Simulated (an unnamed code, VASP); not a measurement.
# BeS: VASP beside the unnamed code

Aim: how closely do two programs agree when they are given the same cell, functional and k mesh?

Main program and level: unnamed code; plane waves, with VASP 6.6.1 beside it; band structure at PBE, band structure at r2SCAN and dielectric response at LDA.

## (1) The starting structure

It takes space group F-43m (No. 216, cubic). Conventional cell: a = 4.870 Å, b = 4.870 Å, c = 4.870 Å, α = 90.00°, β = 90.00°, γ = 90.00°. Nearest to S lie 4 Be at 2.11 Å. Be has 4 S at 2.11 Å nearest. Farther neighbours and most contacts between anions are not listed.

## (2) the unnamed code: band structure, PBE

The unnamed code runs on its default PAW (the set named soft_2) files.

Levels along a path test the potential and the projectors away from the mesh points.

Input file input.yaml:

```yaml
crystal:
  lattice:
    - [0.0, 2.4351516489, 2.4351516489]
    - [2.4351516489, 0.0, 2.4351516489]
    - [2.4351516489, 2.4351516489, 0.0]
  atoms:
    - { symbol: S, position: [0.25, 0.25, 0.25] }
    - { symbol: Be, position: [0.0, 0.0, 0.0] }
hamiltonian:
  xc: pbe
  pseudopotentials: { kind: paw }
kpoints:
  mp_grid: { grid: [8, 8, 8] }
  band_path:
    path:
      - [0.0, 0.0, 0.0]
      - [0.16667, 0.0, 0.16667]
      - [0.33333, 0.0, 0.33333]
      - [0.5, 0.0, 0.5]
      - [0.5, 0.08333, 0.58333]
      - [0.5, 0.19444, 0.69444]
      - [0.5, 0.25, 0.75]
      - [0.45833, 0.29167, 0.75]
      - [0.40278, 0.34722, 0.75]
      - [0.375, 0.375, 0.75]
      - [0.20833, 0.20833, 0.41667]
      - [0.08333, 0.08333, 0.16667]
      - [0.0, 0.0, 0.0]
      - [0.22222, 0.22222, 0.22222]
      - [0.38889, 0.38889, 0.38889]
      - [0.51389, 0.47222, 0.51389]
      - [0.55556, 0.38889, 0.55556]
      - [0.61111, 0.27778, 0.61111]
      - [0.61111, 0.25, 0.63889]
      - [0.56944, 0.25, 0.68056]
      - [0.51389, 0.25, 0.73611]
      - [0.5, 0.27778, 0.72222]
      - [0.5, 0.38889, 0.61111]
      - [0.5, 0.47222, 0.52778]
      - [0.48611, 0.48611, 0.52778]
      - [0.43056, 0.43056, 0.63889]
      - [0.38889, 0.38889, 0.72222]
      - [0.59722, 0.19444, 0.59722]
      - [0.55556, 0.11111, 0.55556]
      - [0.5, 0.0, 0.5]
    npoints: 1
scf:
  occupations: { method: gaussian, width: 0.03 }
  n_extra_bands: 7
output:
  forces: true
  stress: true
  eigenvalues: true
```

The run is started by

```bash
> dft run input.yaml --threads 2 --pin off --max-ram 4608MiB --backend cpu --events-out ev --progress --plain --runs-dir out
```

Numbers of over 12 decimals in the logs are rounded to 6 here.

The log of the run:

```text
scf.n_extra_bands = 7 over 4 filled bands (N_el = 8.0): the run solves 11 bands
Engine: dft, aarch64-unknown-linux-gnu
Pseudopotentials: kind: paw
Pseudopotential: S, paw, valence charge 6, recommended cutoff 420 eV (normal), S.paw
Pseudopotential: Be, paw, valence charge 2, recommended cutoff 420 eV (normal), Be.paw
Functional definition: PBE
  parameter kappa = 0.804
  parameter beta = 0.066725
  exchange = pbe_x(kappa = kappa, mu = beta*pi^2/3)
  correlation = pbe_c(beta = beta)
Crystal: 2 atoms, lattice volume = 28.881 Å³
Basis set: ecut = 420 eV, 537 PW (Γ), exchange–correlation on 48×48×48 points (8 copies of the dense FFT grid, shifted against one another)
Bands: 11, of which v1, the nominal top of the filled ones, is band 4 counted from 1 (3 counted from 0)
Symmetry: 24 space group operations
Space group: F-43m (ITA 216), of the structure as read, at distance tolerance 3.1e-5 Å
k-points: 29 of 512 (time reversal used)
Non-local potential: S, projectors of the file, l = 0: 2, l = 1: 2, l = 2: 2
Non-local potential: Be, projectors of the file, l = 0: 2, l = 1: 2, l = 2: 1
PAW form: soft (Blöchl's): semilocal exchange-correlation on the pseudo side does not see the compensation charge
PAW one-centre angular grid: S, 110 points (default); XC on 64 Gauss nodes
PAW one-centre angular grid: Be, 110 points (default); XC on 64 Gauss nodes
Initial density: superposition of atomic densities (neutral atoms: chi_scale 0, normalization atom), corrected by the library's trained network
Initial wavefunctions: pseudopotential atomic-orbital guess
Functional: x = pbe(κ = 0.804, μ = 0.219515), c = pbe(β = 0.066725)
SCF iter   1: F=—  HF=-996.965615 eV  |F-HF|=—  |Δ(HF+E_count)|=         —  Δρ=6.88e-4  dr2=1.21e-4  ethr=1.77e-3  ⟨swp⟩=5.3  Hψ=2233  notcnv=0  defer=1
preconditioner: auto → none  [insulator: Δε(μ)=3.137 eV  Ē_g=15.531 eV  σ=0.030 eV  W_gap=1.00  n_scr=0 (ndim 8)  ℏωp=19.5 eV  f_vac=0.000  D(μ)=0.00/eV (n_scr^D=0)  ε∞_Penn≈2.6]
SCF iter   2: F=—  HF=-996.965282 eV  |F-HF|=—  |Δ(HF+E_count)|=   3.34e-4  Δρ=4.48e-4  dr2=5.23e-5  ethr=1.51e-6  ⟨swp⟩=2.5  Hψ=669  notcnv=0  defer=27
SCF iter   3: F=—  HF=-996.965324 eV  |F-HF|=—  |Δ(HF+E_count)|=   4.22e-5  Δρ=1.56e-4  dr2=3.01e-6  ethr=6.53e-7  ⟨swp⟩=2.0  Hψ=337  notcnv=0  defer=27
SCF iter   4: F=—  HF=-996.965351 eV  |F-HF|=—  |Δ(HF+E_count)|=   2.69e-5  Δρ=5.35e-5  dr2=7.10e-7  ethr=3.76e-8  ⟨swp⟩=2.5  Hψ=359  notcnv=0  defer=27
iter 5 did not close the SCF: its close was put off for the readings that it lacked (scf_convergence_deferred on its scf_iter line)
SCF iter   5: F=-996.965353 eV  HF=-996.965353 eV  |F-HF|=8.50e-9  |Δ(HF+E_count)|=   1.87e-6  Δρ=4.26e-6  dr2=2.88e-9  ethr=8.88e-9  ⟨swp⟩=2.6  Hψ=367  notcnv=0  defer=27
SCF iter   6: F=-996.965353 eV  HF=-996.965353 eV  |F-HF|=3.90e-11  |Δ(HF+E_count)|=   1.05e-8  Δρ=5.99e-7  dr2=1.02e-10  ethr=3.60e-11  ⟨swp⟩=4.9  Hψ=1389  notcnv=0
SCF 1 converged in 6 iterations: F = -996.965353 eV  dr2 = 1.02e-10
  greatest PAW one-centre occupation: 0.849 electrons in one spin orbital (limit 2), on the S atom at site 0 (counted from 0), in its partial waves of l = 0
NSCF: frozen V_eff on 30 k-points
SCF converged after 6 iterations
Free energy (F): -996.965353 eV
Harris-Foulkes:  -996.965353 eV  (|F-HF|=3.90e-11)
Internal energy: -996.965353 eV  (E = F + TS)
E sigma→0 (E₀):  -996.965353 eV
Fermi energy:    6.765258 eV
--- Per-component energies (eV) ---
  E_band       = 0.694360
  E_kinetic    = 127.962469
  E_local      = -117.052394  (includes V_loc(G=0)·N_el)
  E_nonlocal   = 32.736081
  E_hartree    = 36.055601
  E_xc         = -117.176131
  E_vxc        = -108.658691  (∫ρ·V_xc dr)
  E_paw        = -659.924648  (= ΣΔE_a)
  E_vpaw       = -6.404224  (= ΣTr[D̂ρ^β])
  E_aug_tail   = 0.000001  (compensation charges beyond the density's cutoff)
  E_ewald      = -299.566332
  E_smearing   = -0.000000  (= −TS)
  E_closure    = 0.000000  (closes the sum)
  Σ components = -996.965353   (vs F -996.965353, Δ=0.00e0)
--- Forces (eV/Å), atoms counted from 1 ---
  atom   1  S      0.00000000    -0.00000000     0.00000000
  atom   2  Be     0.00000000     0.00000000     0.00000000
  max |Σ_I F_I| component: 3.13e-16 eV/Å
--- Stress (GPa, compression-positive) ---
        0.335991      -0.000000      -0.000000
       -0.000000       0.335991       0.000000
       -0.000000       0.000000       0.335991
  P = ⅓ Tr σ = 0.3360 GPa (3.360 kbar)
--- Band table (eV; the first three rows and the last of 29) ---
  k-point 0: bands = [-8.4114, 5.1966, 5.1966, 5.1966, 10.8534, 10.8534, 10.8534, 10.9783, ... 3 higher]
  k-point 1: bands = [-8.2371, 4.0106, 5.0014, 5.0014, 10.7622, 11.2026, 11.2026, 12.2678, ... 3 higher]
  k-point 2: bands = [-7.7577, 1.9342, 4.6108, 4.6108, 10.7031, 11.7396, 11.7396, 14.3657, ... 3 higher]
  k-point 28: bands = [-6.2526, 0.9913, 1.3953, 1.9114, 11.6457, 13.2618, 13.5787, 13.9497, ... 3 higher]
```

Run time: 0.89 s. Hardware: 2 threads of Arm Neoverse V1, shared host; peak memory 0.26 GiB; 1.6 s of CPU time.

Reading the cycles: dr2 is the Hartree energy of the density residual (eV), the measure of convergence; HF is the Harris–Foulkes estimate of the energy, which meets the free energy F at convergence.

## (3) VASP: band structure, PBE

The same cell, functional, mesh and smearing now go to VASP, with its own data sets and cutoff.

Lines of VASP's logs that name or quote its potential files are left out.

Input file INCAR:

```
SYSTEM = BeS
PREC = Accurate
ENCUT = 350
EDIFF = 1E-06
NELM = 100
ISMEAR = 0
SIGMA = 0.03
LREAL = .FALSE.
ALGO = Normal
GGA = PE
NBANDS = 16
LORBIT = 11
LWAVE = .FALSE.
LCHARG = .FALSE.
KPAR = 4
LASPH = .TRUE.
```

Input file POSCAR:

```
BeS
1.0
    0.0000000000      2.4351516489      2.4351516489
    2.4351516489      0.0000000000      2.4351516489
    2.4351516489      2.4351516489      0.0000000000
S Be
1 1
Direct
    0.2500000000      0.2500000000      0.2500000000
    0.0000000000      0.0000000000      0.0000000000
```

Input file KPOINTS:

```
Automatic mesh
0
Gamma
8 8 8
0 0 0
```

Input file KPOINTS_OPT:

```
Line mode
10
Line-mode
Reciprocal
  0.00000000   0.00000000   0.00000000 GAMMA
  0.50000000   0.00000000   0.50000000 X

  0.50000000   0.00000000   0.50000000 X
  0.50000000   0.25000000   0.75000000 W

  0.50000000   0.25000000   0.75000000 W
  0.37500000   0.37500000   0.75000000 K

  0.37500000   0.37500000   0.75000000 K
  0.00000000   0.00000000   0.00000000 GAMMA

  0.00000000   0.00000000   0.00000000 GAMMA
  0.50000000   0.50000000   0.50000000 L

  0.50000000   0.50000000   0.50000000 L
  0.62500000   0.25000000   0.62500000 U

  0.62500000   0.25000000   0.62500000 U
  0.50000000   0.25000000   0.75000000 W

  0.50000000   0.25000000   0.75000000 W
  0.50000000   0.50000000   0.50000000 L

  0.50000000   0.50000000   0.50000000 L
  0.37500000   0.37500000   0.75000000 K

  0.62500000   0.25000000   0.62500000 U
  0.50000000   0.00000000   0.50000000 X
```

The projector-augmented-wave data sets are S and Be (PBE family, release 64).

The run is started by

```bash
> mpirun -np 4 vasp_std
```

The log of the run:

```text
[banner, memory and clock lines left out]
running    4 mpi-ranks, on    1 nodes
 distrk:  each k-point on    1 cores,    4 groups
 distr:  one band on    1 cores,    1 groups

 POSCAR found type information on POSCAR S Be
 POSCAR found :  2 types and       2 ions
 LDA part: xc-table for (Slater+PW92), standard interpolation
 POSCAR, INCAR and KPOINTS ok, starting setup
 FFT: planning ... GRIDC
 FFT: planning ... GRID_SOFT
 FFT: planning ... GRID
 WAVECAR not read
 entering main loop
       N       E                     dE             d eps       ncg     rms          rms(c)
DAV:   1     0.132533236429E+02    0.13253E+02   -0.28767E+03   944   0.313E+02
DAV:   2    -0.951708141343E+01   -0.22770E+02   -0.22040E+02  1280   0.809E+01
DAV:   3    -0.101770583242E+02   -0.65998E+00   -0.65953E+00  1112   0.127E+01
DAV:   4    -0.101794555096E+02   -0.23972E-02   -0.23971E-02  1224   0.902E-01
DAV:   5    -0.101794702217E+02   -0.14712E-04   -0.14712E-04  1128   0.646E-02    0.555E+00
DAV:   6    -0.100480093682E+02    0.13146E+00   -0.90456E-02  1208   0.112E+00    0.377E+00
DAV:   7    -0.100093370436E+02    0.38672E-01   -0.94632E-02  1216   0.124E+00    0.993E-01
DAV:   8    -0.100106028688E+02   -0.12658E-02   -0.64406E-03  1032   0.305E-01    0.168E-01
DAV:   9    -0.100107251634E+02   -0.12229E-03   -0.48275E-04  1216   0.105E-01    0.468E-02
DAV:  10    -0.100107466265E+02   -0.21463E-04   -0.40002E-05  1160   0.242E-02    0.124E-02
DAV:  11    -0.100107586265E+02   -0.12000E-04   -0.19233E-05  1064   0.182E-02    0.100E-02
DAV:  12    -0.100107589224E+02   -0.29589E-06   -0.28539E-07  1184   0.278E-03
   1 F= -.10010759E+02 E0= -.10010759E+02  d E =-.141385E-34
 Start KPOINTS_OPT (optional k-point list driver)
k-point batch [1-29\100]
       N       E                     dE             ncg
DAV:   1     0.401364261177E+03   -0.68401E+04      936
DAV:   2    -0.252054075851E+03   -0.65342E+03     1256
DAV:   3    -0.272568694042E+03   -0.20515E+02     1176
DAV:   4    -0.272645881665E+03   -0.77188E-01     1200
DAV:   5    -0.272646347675E+03   -0.46601E-03     1160
DAV:   6    -0.272646351461E+03   -0.37860E-05     1232
DAV:   7    -0.272646351496E+03   -0.35189E-07      984
[...]
k-point batch [88-100\100]
       N       E                     dE             ncg
DAV:   1     0.414685989891E+04   -0.34962E+04      416
DAV:   2     0.386276704305E+04   -0.28409E+03      576
DAV:   3     0.385469673552E+04   -0.80703E+01      512
DAV:   4     0.385466369381E+04   -0.33042E-01      544
DAV:   5     0.385466347278E+04   -0.22102E-03      528
DAV:   6     0.385466347086E+04   -0.19235E-05      536
DAV:   7     0.385466347084E+04   -0.18457E-07      488
```

From OUTCAR (step 3):

```text
ion  position               nearest neighbor table
   1  0.250  0.250  0.250-   2 2.11   2 2.11   2 2.11   2 2.11
   2  0.000  0.000  0.000-   1 2.11   1 2.11   1 2.11   1 2.11

  LATTYP: Found a face centered cubic cell.
 ALAT       =     4.8703032978

 Subroutine GETGRP returns: Found 24 space group operations
 (whereof 24 operations were pure point group operations)

The static configuration has the point symmetry T_d .

 Found     29 irreducible k-points:

   k-points           NKPTS =     29   k-points in BZ     NKDIM =     29   number of bands    NBANDS=     16

   dimension x,y,z NGX =    24 NGY =   24 NGZ =   24
   dimension x,y,z NGXF=    48 NGYF=   48 NGZF=   48

   ENCUT  =  350.0 eV  25.72 Ry    5.07 a.u.   5.25  5.25  5.25*2*pi/ulx,y,z

   NELECT =       8.0000    total number of electrons

 k-points in reciprocal lattice and weights: Automatic mesh
   0.00000000  0.00000000  0.00000000       0.002
   0.12500000  0.00000000  0.00000000       0.016
   0.25000000  0.00000000  0.00000000       0.016
   0.37500000  0.00000000  0.00000000       0.016
   0.50000000  0.00000000  0.00000000       0.008
   0.12500000  0.12500000  0.00000000       0.012
   0.25000000  0.12500000  0.00000000       0.047
   0.37500000  0.12500000  0.00000000       0.047
   0.50000000  0.12500000  0.00000000       0.047
[...]
-0.37500000  0.50000000  0.12500000       0.023
  -0.25000000  0.50000000  0.25000000       0.012

 average (electrostatic) potential at core
       1 -86.2861       2 -34.5758

 E-fermi :   4.3002

 k-point     1 :       0.0000    0.0000    0.0000
  band No.  band energies     occupation
      1      -9.5627      2.00000
      2       4.0474      2.00000
      3       4.0474      2.00000
      4       4.0474      2.00000
      5       9.7241      0.00000
      6       9.7241      0.00000
      7       9.7241      0.00000
      8       9.8260      0.00000
      9      16.8423      0.00000
    ...

 k-point     2 :       0.1250    0.0000    0.0000
  band No.  band energies     occupation
      1      -9.3883      2.00000
      2       2.8605      2.00000
      3       3.8520      2.00000
      4       3.8520      2.00000
      5       9.6253      0.00000
      6      10.0741      0.00000
      7      10.0741      0.00000
      8      11.1253      0.00000
      9      16.1591      0.00000
    ...

 k-point     3 :       0.2500    0.0000    0.0000
  band No.  band energies     occupation
      1      -8.9086      2.00000
      2       0.7834      2.00000
      3       3.4614      2.00000
      4       3.4614      2.00000
      5       9.5664      0.00000
      6      10.6138      0.00000
      7      10.6138      0.00000
      8      13.2259      0.00000
      9      15.9203      0.00000
    ...

  Total        0.0693321      0.0693321      0.0693321      0.0000000      0.0000000      0.0000000
  in kB        3.8462432      3.8462432      3.8462432      0.0000000      0.0000000      0.0000000
  external PRESSURE =       3.8462432 kB  Pullay stress =       0.0000000 kB

  energy-cutoff  :      350.00
  volume of cell :       28.88
      direct lattice vectors                 reciprocal lattice vectors
     0.000000000  2.435151649  2.435151649    -0.205326022  0.205326022  0.205326022
     2.435151649  0.000000000  2.435151649     0.205326022 -0.205326022  0.205326022
     2.435151649  2.435151649  0.000000000     0.205326022  0.205326022 -0.205326022

 POSITION                                       TOTAL-FORCE (eV/Angst)
 -----------------------------------------------------------------------------------
      1.21758      1.21758      1.21758        -0.000000     -0.000000     -0.000000
      0.00000      0.00000      0.00000         0.000000      0.000000      0.000000
 -----------------------------------------------------------------------------------
    total drift:                                0.000000      0.000000      0.000000

  FREE ENERGIE OF THE ION-ELECTRON SYSTEM (eV)
  ---------------------------------------------------
  free  energy   TOTEN  =       -10.0107589224 eV

  energy  without entropy=      -10.0107589224  energy(sigma->0) =      -10.01075892

 total charge
# of ion       s       p       d       tot
------------------------------------------
    1        1.305   2.524   0.000   3.829
    2        0.384   0.639   0.000   1.023
--------------------------------------------------
tot          1.690   3.163   0.000   4.853

[... 3 further parts left out ...]
```

The run ends at a pressure of 0.38 GPa.

## (4) Comparison

Known differences besides the PAW data sets themselves: the cutoff is 420 eV in the unnamed code and 350 eV in VASP. Total energies have different zeros and are not compared.

Compared:

| quantity | unnamed code | VASP | difference |
| --- | --- | --- | --- |
| pressure (GPa) | 0.34 | 0.38 | -0.05 |
| gap over the path points (eV) | 3.137 | 3.138 | -0.001 |

Levels at points of the path, from each program's valence-band top (eV; 3 filled, then empty):

| k (reciprocal lattice) | unnamed code | VASP |
| --- | --- | --- |
| 0.000 0.000 0.000 | 0.00 0.00 0.00 5.66 5.66 5.66 | 0.00 0.00 0.00 5.68 5.68 5.68 |
| 0.167 0.000 0.167 | -1.52 -0.91 -0.91 4.98 7.18 7.20 | -1.52 -0.91 -0.91 5.00 7.19 7.23 |
| 0.333 0.000 0.333 | -3.81 -2.13 -2.13 3.85 5.62 10.23 | -3.81 -2.13 -2.13 3.86 5.63 10.28 |
| 0.500 0.000 0.500 | -4.96 -2.60 -2.60 3.14 4.91 12.63 | -4.96 -2.60 -2.60 3.14 4.93 12.68 |
| 0.500 0.083 0.583 | -4.85 -2.83 -2.79 3.71 5.39 11.91 | -4.85 -2.83 -2.79 3.71 5.41 11.95 |
| 0.500 0.194 0.694 | -4.41 -3.55 -3.22 5.70 7.16 9.24 | -4.41 -3.56 -3.22 5.71 7.20 9.26 |
| 0.500 0.250 0.750 | -4.21 -3.80 -3.29 6.45 8.06 8.38 | -4.21 -3.80 -3.29 6.46 8.11 8.40 |
| 0.458 0.292 0.750 | -4.33 -3.86 -2.96 5.80 7.66 8.99 | -4.33 -3.86 -2.96 5.81 7.70 9.01 |
| 0.403 0.347 0.750 | -4.48 -4.01 -2.27 4.57 7.49 10.15 | -4.48 -4.01 -2.27 4.57 7.52 10.19 |
| 0.375 0.375 0.750 | -4.50 -4.03 -2.15 4.37 7.47 10.46 | -4.50 -4.03 -2.16 4.38 7.50 10.50 |

Among the levels compared (up to four filled and three empty ones at each point), filled levels agree within 2 meV and empty ones within 53 meV. The unnamed code's pressure holds a Pulay correction of 0.01 GPa; VASP's holds none.

## (5) What moves the difference

An all-electron run, which needs no data sets, serves as referee.

| run | difference in gap over the path points (eV) |
| --- | --- |
| as above | -7.0e-4 |
| unnamed code's all-electron LAPW method | 4.0e-4 |

The further unnamed-code run took 3.4 s on 2 threads of Arm Neoverse V1, shared host.

## (6) the unnamed code: band structure, r2SCAN

The same path points are solved in both programs, so levels can be compared one by one.

Changes to input.yaml since step 2:

```diff
@@ -9,3 +9,3 @@
 hamiltonian:
-  xc: pbe
+  xc: r2scan
   pseudopotentials: { kind: paw }
@@ -53 +53,5 @@
   eigenvalues: true
+  write_density: true
+  write_potential: true
+  elf: true
+  volumetric_format: npy
```

The run is started by

```bash
> dft run input.yaml --threads 2 --pin off --max-ram 4608MiB --backend cpu --events-out ev --progress --plain --runs-dir out
```

The log of the run:

```text
[...]
Crystal: 2 atoms, lattice volume = 28.881 Å³
Basis set: ecut = 500 eV, 725 PW (Γ), exchange–correlation on 108×108×108 points (64 copies of the dense FFT grid, shifted against one another)
Bands: 11, of which v1, the nominal top of the filled ones, is band 4 counted from 1 (3 counted from 0)
Symmetry: 24 space group operations
[...]
--- Band table (eV; the first three rows and the last of 29) ---
  k-point 0: bands = [-9.2268, 4.9868, 4.9868, 4.9868, 11.2217, 11.2217, 11.2217, 11.5588, ... 3 higher]
  k-point 1: bands = [-9.0444, 3.7882, 4.7894, 4.7894, 11.1949, 11.5857, 11.5857, 12.7977, ... 3 higher]
  k-point 2: bands = [-8.5433, 1.6458, 4.3904, 4.3904, 11.1226, 12.1366, 12.1366, 14.9720, ... 3 higher]
  k-point 28: bands = [-6.9700, 0.6301, 1.0751, 1.6369, 11.9275, 13.6663, 14.1818, 14.4005, ... 3 higher]
[key lines of the parts left out:]
SCF converged after 6 iterations
Free energy (F): -1001.596134 eV
Fermi energy:    6.782616 eV
P = ⅓ Tr σ = -0.1004 GPa (-1.004 kbar)
```

Run time: 2.3 s. Hardware: 2 threads; peak memory 0.36 GiB.

(Part 1 of 2 ends here.)

[Lines on the potential files, build, host, timing and source positions are cut from VASP's logs without a mark.]

[Logs are printed without paths, hosts, clocks, repeated set-up lines and the standing remarks that a program may print on its own settings, such as how far it seeks lower states.]

[Hosts, paths, dates, database ids (printed as entryN), source tags and the programs' standing remarks are cut or masked in the printed files.]
